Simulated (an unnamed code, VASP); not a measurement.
# RbBiO3 (Pm-3m): VASP beside the unnamed code

Aim: how closely do two programs agree when they are given the same cell, functional and k mesh? The cell is taken from a series of runs on this material, whose earlier steps may have relaxed, scaled, displaced or heated it; both programs get it as it stands.

Method: plane waves, with VASP 6.6.1 beside it; PBEsol, in the unnamed code.

## 1. Set-up

Symmetry: Pm-3m, No. 221, cubic system. The conventional cell has a = 4.260 Å, b = 4.260 Å, c = 4.260 Å, α = 90.00°, β = 90.00°, γ = 90.00°. Nearest to Rb lie 12 O at 3.01 Å. Bi has 6 O at 2.13 Å nearest. Nearest to O lie 2 Bi at 2.13 Å and 4 Rb at 3.01 Å. Farther neighbours and most contacts between anions are not listed.

## 2. The unnamed code: relaxation of cell and atoms, PBEsol

The unnamed code runs on its default PAW (the set named soft_2) files.

The relaxed volume is the usual yardstick between codes: in a stiff, nearly cubic crystal its relative difference is about their pressure difference at one cell divided by the bulk modulus.

input.yaml

```yaml
crystal:
  lattice:
    - [4.259822, 0.0, 0.0]
    - [0.0, 4.259822, 0.0]
    - [0.0, 0.0, 4.259822]
  atoms:
    - { symbol: Rb, position: [0.0, 0.0, 0.0] }
    - { symbol: Bi, position: [0.5, 0.5, 0.5] }
    - { symbol: O, position: [0.5, 0.5, 0.0] }
    - { symbol: O, position: [0.5, 0.0, 0.5] }
    - { symbol: O, position: [0.0, 0.5, 0.5] }
basis:
  ecutwfc: 420
  xc_grid: 2
hamiltonian:
  xc: pbesol
kpoints:
  mp_grid: { grid: [9, 9, 9] }
scf:
  occupations: { method: fermi_dirac, width: 0.05 }
  max_iter: 150
output:
  forces: true
  stress: true
relax:
  f_tol: 0.01
  max_steps: 60
  cell: {}
checkpoint:
  write: "../pbesol.run"
  compress: false
  write_wavefunctions: false
  write_every: 100000
```

Command:

```
$ dft run input.yaml --threads 1 --pin off --max-ram 2355MiB --backend cpu --events-out ev --progress --plain --runs-dir out
```

Numbers of over 12 decimals in the logs are rounded to 6 here.

The log of the run:

```text
Engine: dft, x86_64-unknown-linux-gnu
Pseudopotentials: kind: paw
Pseudopotential: Rb, paw, valence charge 9, recommended cutoff 420 eV (normal), Rb.paw
Pseudopotential: Bi, paw, valence charge 15, recommended cutoff 420 eV (normal), Bi.paw
Pseudopotential: O, paw, valence charge 6, recommended cutoff 420 eV (normal), O.paw
Functional definition: PBEsol
  exchange = pbesol_x
  correlation = pbesol_c
Crystal: 5 atoms, lattice volume = 77.299 Å³
Basis set: ecut = 420 eV, 1503 PW (Γ), exchange–correlation on 60×60×60 points (8 copies of the dense FFT grid, shifted against one another)
Bands: 26, of which v1, the nominal top of the filled ones, is band 21 counted from 1 (20 counted from 0)
Symmetry: 48 space group operations
Space group: Pm-3m (ITA 221), of the structure as read, at distance tolerance 4.3e-5 Å
k-points: 35 of 729
Non-local potential: Rb, projectors of the file, l = 0: 3, l = 1: 2, l = 2: 2
Non-local potential: Bi, projectors of the file, l = 0: 2, l = 1: 2, l = 2: 2, l = 3: 2
Non-local potential: O, projectors of the file, l = 0: 2, l = 1: 2, l = 2: 1
PAW form: soft (Blöchl's): semilocal exchange-correlation on the pseudo side does not see the compensation charge
PAW frozen core: Rb, regenerated for the run's functional, and the local potential with it (the file was generated under x = pbe(κ = 0.804, μ = 0.219515), c = pbe(β = 0.066725))
PAW frozen core: Bi, regenerated for the run's functional, and the local potential with it (the file was generated under x = pbe(κ = 0.804, μ = 0.219515), c = pbe(β = 0.066725))
PAW frozen core: O, regenerated for the run's functional, and the local potential with it (the file was generated under x = pbe(κ = 0.804, μ = 0.219515), c = pbe(β = 0.066725))
PAW one-centre angular grid: Rb, 110 points (default); XC on 64 Gauss nodes
PAW one-centre angular grid: Bi, 590 points (default); XC on 64 Gauss nodes
PAW one-centre angular grid: O, 110 points (default); XC on 64 Gauss nodes
Initial density: superposition of atomic densities (neutral atoms: chi_scale 0, normalization atom), corrected by the library's trained network
Initial wavefunctions: pseudopotential atomic-orbital guess
Functional: x = pbesol(κ = 0.804, μ = 0.123457), c = pbesol(β = 0.046)
SCF iter   1: F=—  HF=-17139.445926 eV  |F-HF|=—  |Δ(HF+E_count)|=         —  Δρ=1.51e-2  dr2=1.49e-1  ethr=1.77e-3  ⟨swp⟩=6.0  Hψ=4632  notcnv=0
preconditioner: auto → LDOS  [metal: Δε(μ)=0.075 eV  Ē_g=17.804 eV  σ=0.050 eV  W_gap=0.34  n_scr=18 (ndim 8)  ℏωp=27.4 eV  f_vac=0.015  D(μ)=2.44/eV (n_scr^D=18)  β→1.0]
SCF iter   2: F=—  HF=-17139.408160 eV  |F-HF|=—  |Δ(HF+E_count)|=   3.78e-2  Δρ=6.90e-3  dr2=2.16e-2  ethr=3.54e-4  ⟨swp⟩=2.1  Hψ=1845  notcnv=0  defer=19
SCF iter   3: F=—  HF=-17139.405309 eV  |F-HF|=—  |Δ(HF+E_count)|=   2.85e-3  Δρ=1.02e-3  dr2=7.25e-4  ethr=5.14e-5  ⟨swp⟩=2.1  Hψ=1532  notcnv=0  defer=19
SCF iter   4: F=—  HF=-17139.405171 eV  |F-HF|=—  |Δ(HF+E_count)|=   1.38e-4  Δρ=1.88e-4  dr2=1.88e-5  ethr=1.73e-6  ⟨swp⟩=2.0  Hψ=1589  notcnv=0  defer=19
SCF iter   5: F=—  HF=-17139.404984 eV  |F-HF|=—  |Δ(HF+E_count)|=   1.87e-4  Δρ=4.19e-5  dr2=8.58e-7  ethr=4.47e-8  ⟨swp⟩=2.0  Hψ=1596  notcnv=0  defer=19
SCF iter   6: F=-17139.404985 eV  HF=-17139.404984 eV  |F-HF|=2.53e-8  |Δ(HF+E_count)|=   7.43e-7  Δρ=6.52e-6  dr2=1.98e-8  ethr=2.38e-10  ⟨swp⟩=5.0  Hψ=3693  notcnv=0
SCF 1 converged in 6 iterations: F = -17139.404985 eV  dr2 = 1.98e-8
  greatest PAW one-centre occupation: 0.993 electrons in one spin orbital (limit 2), on the Bi atom at site 1 (counted from 0), in its partial waves of l = 2
relax step   1: F+E_penalty+E_count = -17139.40498451 eV  Δ(F+E_penalty+E_count) = +0.000e0 eV  max|allowed force component| = 1.630e-29 eV/Å  Δτ_max = 0.0000 Å  P = -0.533 GPa  Ω = 77.299 Å³  (6 SCF iters, dr2 threshold 1.00e-7 eV, accepted)
[...]
relax step   2: F+E_penalty+E_count = -17139.40710917 eV  Δ(F+E_penalty+E_count) = -2.125e-3 eV  max|allowed force component| = 4.155e-30 eV/Å  Δτ_max = 0.0000 Å  P = +0.067 GPa  Ω = 76.864 Å³  energy of the carried Pulay correction = +1.488e-3 eV  (4 SCF iters, dr2 threshold 5.00e-7 eV, accepted)
[...]
relax step   3: F+E_penalty+E_count = -17139.40695359 eV  Δ(F+E_penalty+E_count) = +1.556e-4 eV  max|allowed force component| = 4.102e-30 eV/Å  Δτ_max = 0.0000 Å  P = -0.000 GPa  Ω = 76.913 Å³  energy of the carried Pulay correction = +1.322e-3 eV  (4 SCF iters, dr2 threshold 1.12e-8 eV, accepted)
[...]
relax step   4: F+E_penalty+E_count = -17139.40573652 eV  Δ(F+E_penalty+E_count) = +1.217e-3 eV  max|allowed force component| = 4.768e-30 eV/Å  Δτ_max = 0.0000 Å  P = -0.029 GPa  Ω = 76.913 Å³  stress off target by 2.87e-2 GPa  SCF on the basis re-selected at this cell (its energy is not comparable with the rows above)  (5 SCF iters)
basis re-selected at this cell: Δ(F+E_penalty+E_count) = +1.217e-3 eV, ΔP = -0.028 GPa vs the last step (what re-selecting the basis moved, of the pressure what is left beyond the Pulay correction that the steps carried, after the strain that the cell walked since its last selection, with what the two solves' SCF thresholds leave and, on support functions, any second-order correction that the steps lacked; it is no m [...]
SCF converged after 5 iterations
Free energy (F): -17139.405737 eV
Harris-Foulkes:  -17139.405737 eV  (|F-HF|=1.82e-11)
Internal energy: -17139.386945 eV  (E = F + TS)
E sigma→0 (E₀):  -17139.396341 eV
Entropy (-TS):   -0.018791 eV (-3.758 meV/atom)
Fermi energy:    7.358548 eV
--- Per-component energies (eV) ---
  E_band       = -145.547556
  E_kinetic    = 1017.413485
  E_local      = -3017.029835  (includes V_loc(G=0)·N_el)
  E_nonlocal   = 892.093615
  E_hartree    = 980.397851
  E_xc         = -494.776112
  E_vxc        = -557.170663  (∫ρ·V_xc dr)
  E_paw        = -13542.322954  (= ΣΔE_a)
  E_vpaw       = -441.656173  (= ΣTr[D̂ρ^β])
  E_aug_tail   = 0.006421  (compensation charges beyond the density's cutoff)
  E_ewald      = -2975.488703
  E_core_change = 0.319287  (= ΣΔE_core)
  E_smearing   = -0.018791  (= −TS)
  E_closure    = 0.000000  (closes the sum)
  Σ components = -17139.405737   (vs F -17139.405737, Δ=0.00e0)
--- Forces (eV/Å), atoms counted from 1 ---
  atom   1  Rb     0.00000000     0.00000000    -0.00000000
  atom   2  Bi     0.00000000    -0.00000000    -0.00000000
  atom   3  O      0.00000000     0.00000000     0.00000000
  atom   4  O      0.00000000     0.00000000     0.00000000
  atom   5  O      0.00000000     0.00000000     0.00000000
  max |Σ_I F_I| component: 8.41e-30 eV/Å
--- Stress (GPa, compression-positive) ---
       -0.028693       0.000000       0.000000
        0.000000      -0.028693       0.000000
        0.000000       0.000000      -0.028693
  P = ⅓ Tr σ = -0.0287 GPa (-0.287 kbar)
--- Relaxed structure (3 steps of the walk, 3 accepted, 1 SCFs on fresh bases) ---
  F+E_penalty+E_count = -17139.40573652 eV   max|allowed force component| = 4.768e-30 eV/Å   (the final SCF, on the basis selected at the relaxed cell)
  cell:  # Å, volume = 76.9127 Å³
    - [4.252712, 0, 0.0]
    - [0, 4.252712, 0.0]
    - [0.0, 0.0, 4.252712]
  atoms:
    - { symbol: Rb, position: [0, 0, 0] }
    - { symbol: Bi, position: [0.5, 0.5, 0.5] }
    - { symbol: O, position: [0.5, 0.5, 0] }
    - { symbol: O, position: [0.5, 0, 0.5] }
    - { symbol: O, position: [0, 0.5, 0.5] }
```

Wall time 11 s (1 thread of Intel Xeon 6975P-C (Granite Rapids), shared host).

The column dr2 measures how far the density is from self-consistency, as an energy; F and HF (Harris–Foulkes) agree once it is small.

## 3. VASP: relaxation of cell and atoms, PBEsol

The same cell, functional, mesh and smearing now go to VASP, with its own data sets.

Lines of VASP's logs that name or quote its potential files are left out.

INCAR

```
PREC = Accurate
ENCUT = 600
EDIFF = 1E-6
ISMEAR = -1
SIGMA = 0.05
LREAL = F
LASPH = T
NELM = 100
ALGO = Normal
ISIF = 3
LWAVE = F
LCHARG = F
GGA = PS
IBRION = 2
NSW = 80
EDIFFG = -0.01
```

POSCAR

```
RbBiO3
1.0
    4.2598220000      0.0000000000      0.0000000000
    0.0000000000      4.2598220000      0.0000000000
    0.0000000000      0.0000000000      4.2598220000
Rb Bi O
1 1 3
Direct
    0.0000000000      0.0000000000      0.0000000000
    0.5000000000      0.5000000000      0.5000000000
    0.5000000000      0.5000000000      0.0000000000
    0.5000000000      0.0000000000      0.5000000000
    0.0000000000      0.5000000000      0.5000000000
```

KPOINTS

```
regular mesh
0
Gamma
  9 9 9
```

The projector-augmented-wave data sets are Rb_sv, Bi_d and O (PBE family, release 64).

Command:

```
$ mpirun -np 1 vasp_std > vasp.out
```

The log of the run:

```text
[banner, memory and clock lines left out]
POSCAR found type information on POSCAR RbBiO
 POSCAR found :  3 types and       5 ions
|                                                                             |
|                                                                             |
|     You enforced a specific xc type in the INCAR file but a different       |
|     [... a line on the potential file left out ...]
|     I HOPE YOU KNOW WHAT YOU ARE DOING!                                     |
|                                                                             |

 LDA part: xc-table for (Slater+PW92), standard interpolation
 POSCAR, INCAR and KPOINTS ok, starting setup
 FFT: planning ... GRIDC
 FFT: planning ... GRID_SOFT
 FFT: planning ... GRID
 WAVECAR not read
 entering main loop
N       E                     dE             d eps       ncg     rms          rms(c)
DAV:   1     0.477857054473E+03    0.47786E+03   -0.24701E+04  1750   0.209E+03
DAV:   2     0.166217322617E+02   -0.46124E+03   -0.45149E+03  2049   0.503E+02
DAV:   3    -0.288917867896E+02   -0.45514E+02   -0.44764E+02  2048   0.164E+02
DAV:   4    -0.305971184377E+02   -0.17053E+01   -0.16937E+01  2762   0.322E+01
DAV:   5    -0.306412263162E+02   -0.44108E-01   -0.44086E-01  2393   0.381E+00    0.119E+01
DAV:   6    -0.265504344500E+02    0.40908E+01   -0.18899E+01  2441   0.564E+01    0.560E+00
DAV:   7    -0.265410200692E+02    0.94144E-02   -0.14390E+00  2017   0.806E+00    0.301E+00
DAV:   8    -0.265022921588E+02    0.38728E-01   -0.29909E-01  2233   0.411E+00    0.706E-01
DAV:   9    -0.264907194015E+02    0.11573E-01   -0.53831E-02  2602   0.188E+00    0.157E-01
DAV:  10    -0.264912255105E+02   -0.50611E-03   -0.32714E-03  2180   0.410E-01    0.411E-02
DAV:  11    -0.264912776700E+02   -0.52160E-04   -0.18801E-04  2804   0.102E-01    0.143E-02
DAV:  12    -0.264912754818E+02    0.21882E-05   -0.15485E-05  2394   0.345E-02    0.345E-03
DAV:  13    -0.264912754276E+02    0.54210E-07   -0.46540E-07  1467   0.585E-03
   1 F= -.26491275E+02 E0= -.26481763E+02  d E =-.264913E+02
       N       E                     dE             d eps       ncg     rms          rms(c)
DAV:   1    -0.264950451125E+02   -0.37696E-02   -0.99743E-02  2418   0.410E+00    0.386E-01
DAV:   2    -0.264919173666E+02    0.31277E-02   -0.95322E-03  2332   0.101E+00    0.119E-01
DAV:   3    -0.264914157729E+02    0.50159E-03   -0.11980E-03  2347   0.585E-01    0.357E-02
DAV:   4    -0.264913889188E+02    0.26854E-04   -0.26550E-04  2759   0.214E-01    0.108E-02
DAV:   5    -0.264913943101E+02   -0.53914E-05   -0.16245E-05  2425   0.306E-02    0.628E-03
DAV:   6    -0.264913985324E+02   -0.42222E-05   -0.42411E-06  2523   0.302E-02    0.181E-03
DAV:   7    -0.264913979354E+02    0.59700E-06   -0.34362E-07  1120   0.748E-03
   2 F= -.26491398E+02 E0= -.26481970E+02  d E =-.122508E-03
[... lines that VASP prints between these steps are left out, but for these:]
 reached required accuracy - stopping structural energy minimisation
```

OUTCAR, selected parts (step 3):

```text
 ion  position               nearest neighbor table
   1  0.000  0.000  0.000-   3 3.01   4 3.01   5 3.01   4 3.01   5 3.01   3 3.01   5 3.01   5 3.01
                             3 3.01   4 3.01   4 3.01   3 3.01   2 3.69   2 3.69   2 3.69   2 3.69
   2  0.500  0.500  0.500-   3 2.13   4 2.13   5 2.13   3 2.13   4 2.13   5 2.13   1 3.69   1 3.69
                             1 3.69   1 3.69   1 3.69   1 3.69   1 3.69   1 3.69
   3  0.500  0.500  0.000-   2 2.13   2 2.13   1 3.01   1 3.01   1 3.01   1 3.01
   4  0.500  0.000  0.500-   2 2.13   2 2.13   1 3.01   1 3.01   1 3.01   1 3.01
   5  0.000  0.500  0.500-   2 2.13   2 2.13   1 3.01   1 3.01   1 3.01   1 3.01

----------------------------------------------------------------------------------------

  volume of cell :      77.2991

  direct lattice vectors                    reciprocal lattice vectors
     4.259822000  0.000000000  0.000000000     0.234751593  0.000000000  0.000000000
     0.000000000  4.259822000  0.000000000     0.000000000  0.234751593  0.000000000
     0.000000000  0.000000000  4.259822000     0.000000000  0.000000000  0.234751593

 Following reciprocal coordinates:
            Coordinates               Weight
  0.000000  0.000000  0.000000      1.000000
  0.111111  0.000000  0.000000      6.000000
  0.222222  0.000000  0.000000      6.000000
  0.333333  0.000000  0.000000      6.000000
  0.444444  0.000000  0.000000      6.000000
  0.111111  0.111111  0.000000     12.000000
  0.222222  0.111111  0.000000     24.000000
  0.333333  0.111111  0.000000     24.000000
  0.444444  0.111111  0.000000     24.000000
  0.222222  0.222222  0.000000     12.000000
  0.333333  0.222222  0.000000     24.000000
  0.444444  0.222222  0.000000     24.000000
  0.333333  0.333333  0.000000     12.000000
  0.444444  0.333333  0.000000     24.000000
[...]
24      10.7447      0.00000
     25      10.7447      0.00000

 k-point    17 :       0.2222    0.1111    0.1111
  band No.  band energies     occupation
      1     -20.9477      2.00000
      2     -19.6432      2.00000
      3     -19.5777      2.00000
      4     -19.0760      2.00000
      5     -19.0755      2.00000
      6     -19.0719      2.00000
      7     -15.1758      2.00000
      8     -12.8495      2.00000
      9     -12.4819      2.00000
     10      -5.2277      2.00000
     11      -5.2077      2.00000
     12      -5.2068      2.00000
     13      -4.8155      2.00000
     14      -2.0342      2.00000
     15      -1.6915      2.00000
     16       0.2097      2.00000
     17       1.5075      2.00000
     18       1.6064      2.00000
     19       1.8976      2.00000
     20       1.9686      1.99999
     21       1.9940      1.99999
     22       2.4282      1.94585
     23      10.5573      0.00000
     24      11.0384      0.00000
     25      11.1976      0.00000

 k-point    18 :       0.3333    0.1111    0.1111
  band No.  band energies     occupation
      1     -20.9365      2.00000
      2     -19.6427      2.00000
      3     -19.5010      2.00000
      4     -19.0804      2.00000
      5     -19.0794      2.00000
      6     -19.0718      2.00000
      7     -14.9675      2.00000
      8     -13.3304      2.00000
      9     -12.4758      2.00000
     10      -5.4125      2.00000
     11      -5.1836      2.00000
     12      -5.1624      2.00000
     13      -5.0321      2.00000
     14      -2.0420      2.00000
     15      -1.5606      2.00000
     16       0.4705      2.00000
     17       1.3977      2.00000
     18       1.5749      2.00000
     19       1.8233      2.00000
     20       1.9072      2.00000
     21       2.0121      1.99999
     22       3.4327      0.00000
     23      10.4515      0.00000
     24      11.3698      0.00000
     25      11.9153      0.00000

 k-point    19 :       0.4444    0.1111    0.1111
  band No.  band energies     occupation
      1     -20.9291      2.00000
      2     -19.6424      2.00000
      3     -19.4499      2.00000
      4     -19.0833      2.00000
      5     -19.0819      2.00000
      6     -19.0717      2.00000
      7     -14.7246      2.00000
      8     -13.7502      2.00000
      9     -12.4718      2.00000
     10      -5.6056      2.00000
     11      -5.1359      2.00000
     12      -5.1321      2.00000
     13      -5.0624      2.00000
     14      -2.0489      2.00000
     15      -1.5165      2.00000
     16       0.5148      2.00000
     17       1.3430      2.00000
     18       1.5822      2.00000
     19       1.7692      2.00000
     20       1.8413      2.00000
     21       2.0160      1.99999
     22       4.3922      0.00000
     23       9.9174      0.00000
     24      11.5056      0.00000
     25      11.9293      0.00000

 [... further k-points ...]

------------------------ aborting loop because EDIFF is reached ----------------------------------------

  FORCE on cell =-STRESS in cart. coord.  units (eV):
  Direction    XX          YY          ZZ          XY          YZ          ZX
  --------------------------------------------------------------------------------------
  augment   155.95985   155.95985   155.95985    -0.00000     0.00000     0.00000
  -------------------------------------------------------------------------------------
  Total        0.0453224      0.0453224      0.0453224      0.0000000      0.0000000      0.0000000
  in kB        0.9425751      0.9425751      0.9425751      0.0000000      0.0000000      0.0000000
  external PRESSURE =       0.9425751 kB  Pullay stress =       0.0000000 kB

 VOLUME and BASIS-vectors are now :
 -----------------------------------------------------------------------------
  energy-cutoff  :      600.00
  volume of cell :       77.04
      direct lattice vectors                 reciprocal lattice vectors
     4.255027358 -0.000000000 -0.000000000     0.235016115 -0.000000000  0.000000000
     0.000000000  4.255027358 -0.000000000     0.000000000  0.235016115  0.000000000
    -0.000000000 -0.000000000  4.255027358     0.000000000  0.000000000  0.235016115

 POSITION                                       TOTAL-FORCE (eV/Angst)
 -----------------------------------------------------------------------------------
      0.00000      0.00000      0.00000        -0.000000      0.000000      0.000000
      2.12751      2.12751      2.12751         0.000000     -0.000000      0.000000
      2.12751      2.12751     -0.00000         0.000000      0.000000      0.000000
      2.12751     -0.00000      2.12751        -0.000000     -0.000000      0.000000
     -0.00000      2.12751      2.12751         0.000000     -0.000000      0.000000
 -----------------------------------------------------------------------------------
    total drift:                                0.000000      0.000000      0.000000

  FREE ENERGIE OF THE ION-ELECTRON SYSTEM (eV)
  ---------------------------------------------------
  free  energy   TOTEN  =       -26.4913979354 eV

  energy  without entropy=      -26.4725425410  energy(sigma->0) =      -26.48197024

 reached required accuracy - stopping structural energy minimisation

[... 5 further parts left out ...]
```

CONTCAR:

```
RbBiO3
   1.00000000000000
     4.2550273580478502   -0.0000000000000000   -0.0000000000000000
     0.0000000000000000    4.2550273580478502   -0.0000000000000000
    -0.0000000000000000   -0.0000000000000000    4.2550273580478502
  Rb              Bi              O
     1     1     3
Direct
     0.0000000000000000    0.0000000000000000    0.0000000000000000
     0.5000000000000000    0.5000000000000000    0.5000000000000000
     0.5000000000000000    0.5000000000000000    0.0000000000000000
     0.5000000000000000    0.0000000000000000    0.5000000000000000
     0.0000000000000000    0.5000000000000000    0.5000000000000000
```

## 4. Comparison

Known differences besides the potentials themselves: the cutoff is 420 eV in the unnamed code and 600 eV in VASP; the unnamed code makes its cores anew for this functional, VASP keeps those of its PBE data sets; the unnamed code adds a Pulay correction to the stress that steers its cell, VASP none. Total energies have different zeros and are not compared.

Compared:

```tsv
quantity	unnamed code	VASP	difference
volume (Å³)	76.91	77.04	-0.16 %
edge a after relaxation, in the typed setting (Å)	4.253	4.255	-0.05 %
```

## 5. Outcome

```
difference in volume (relaxation of cell and atoms, PBEsol) : -0.16 %
```

In words: The difference in volume is -0.16 % (relaxation of cell and atoms, PBEsol), within the 1.2 % picked in this series as the mark of a large difference, as far as the stopping tolerances let one tell. Such differences can come from data sets, numerical settings and the points named under the comparisons, not from the functional's error against experiment.

[Lines on the potential files, build, host, timing and source positions are cut from VASP's logs without a mark.]

[Logs are printed without paths, hosts, clocks, repeated set-up lines and the standing remarks that a program may print on its own settings, such as how far it seeks lower states.]

[Hosts, paths, dates, database ids (printed as entryN), source tags and the programs' standing remarks are cut or masked in the printed files.]

[VASP runs that did not converge can be left out without a line of their own.]
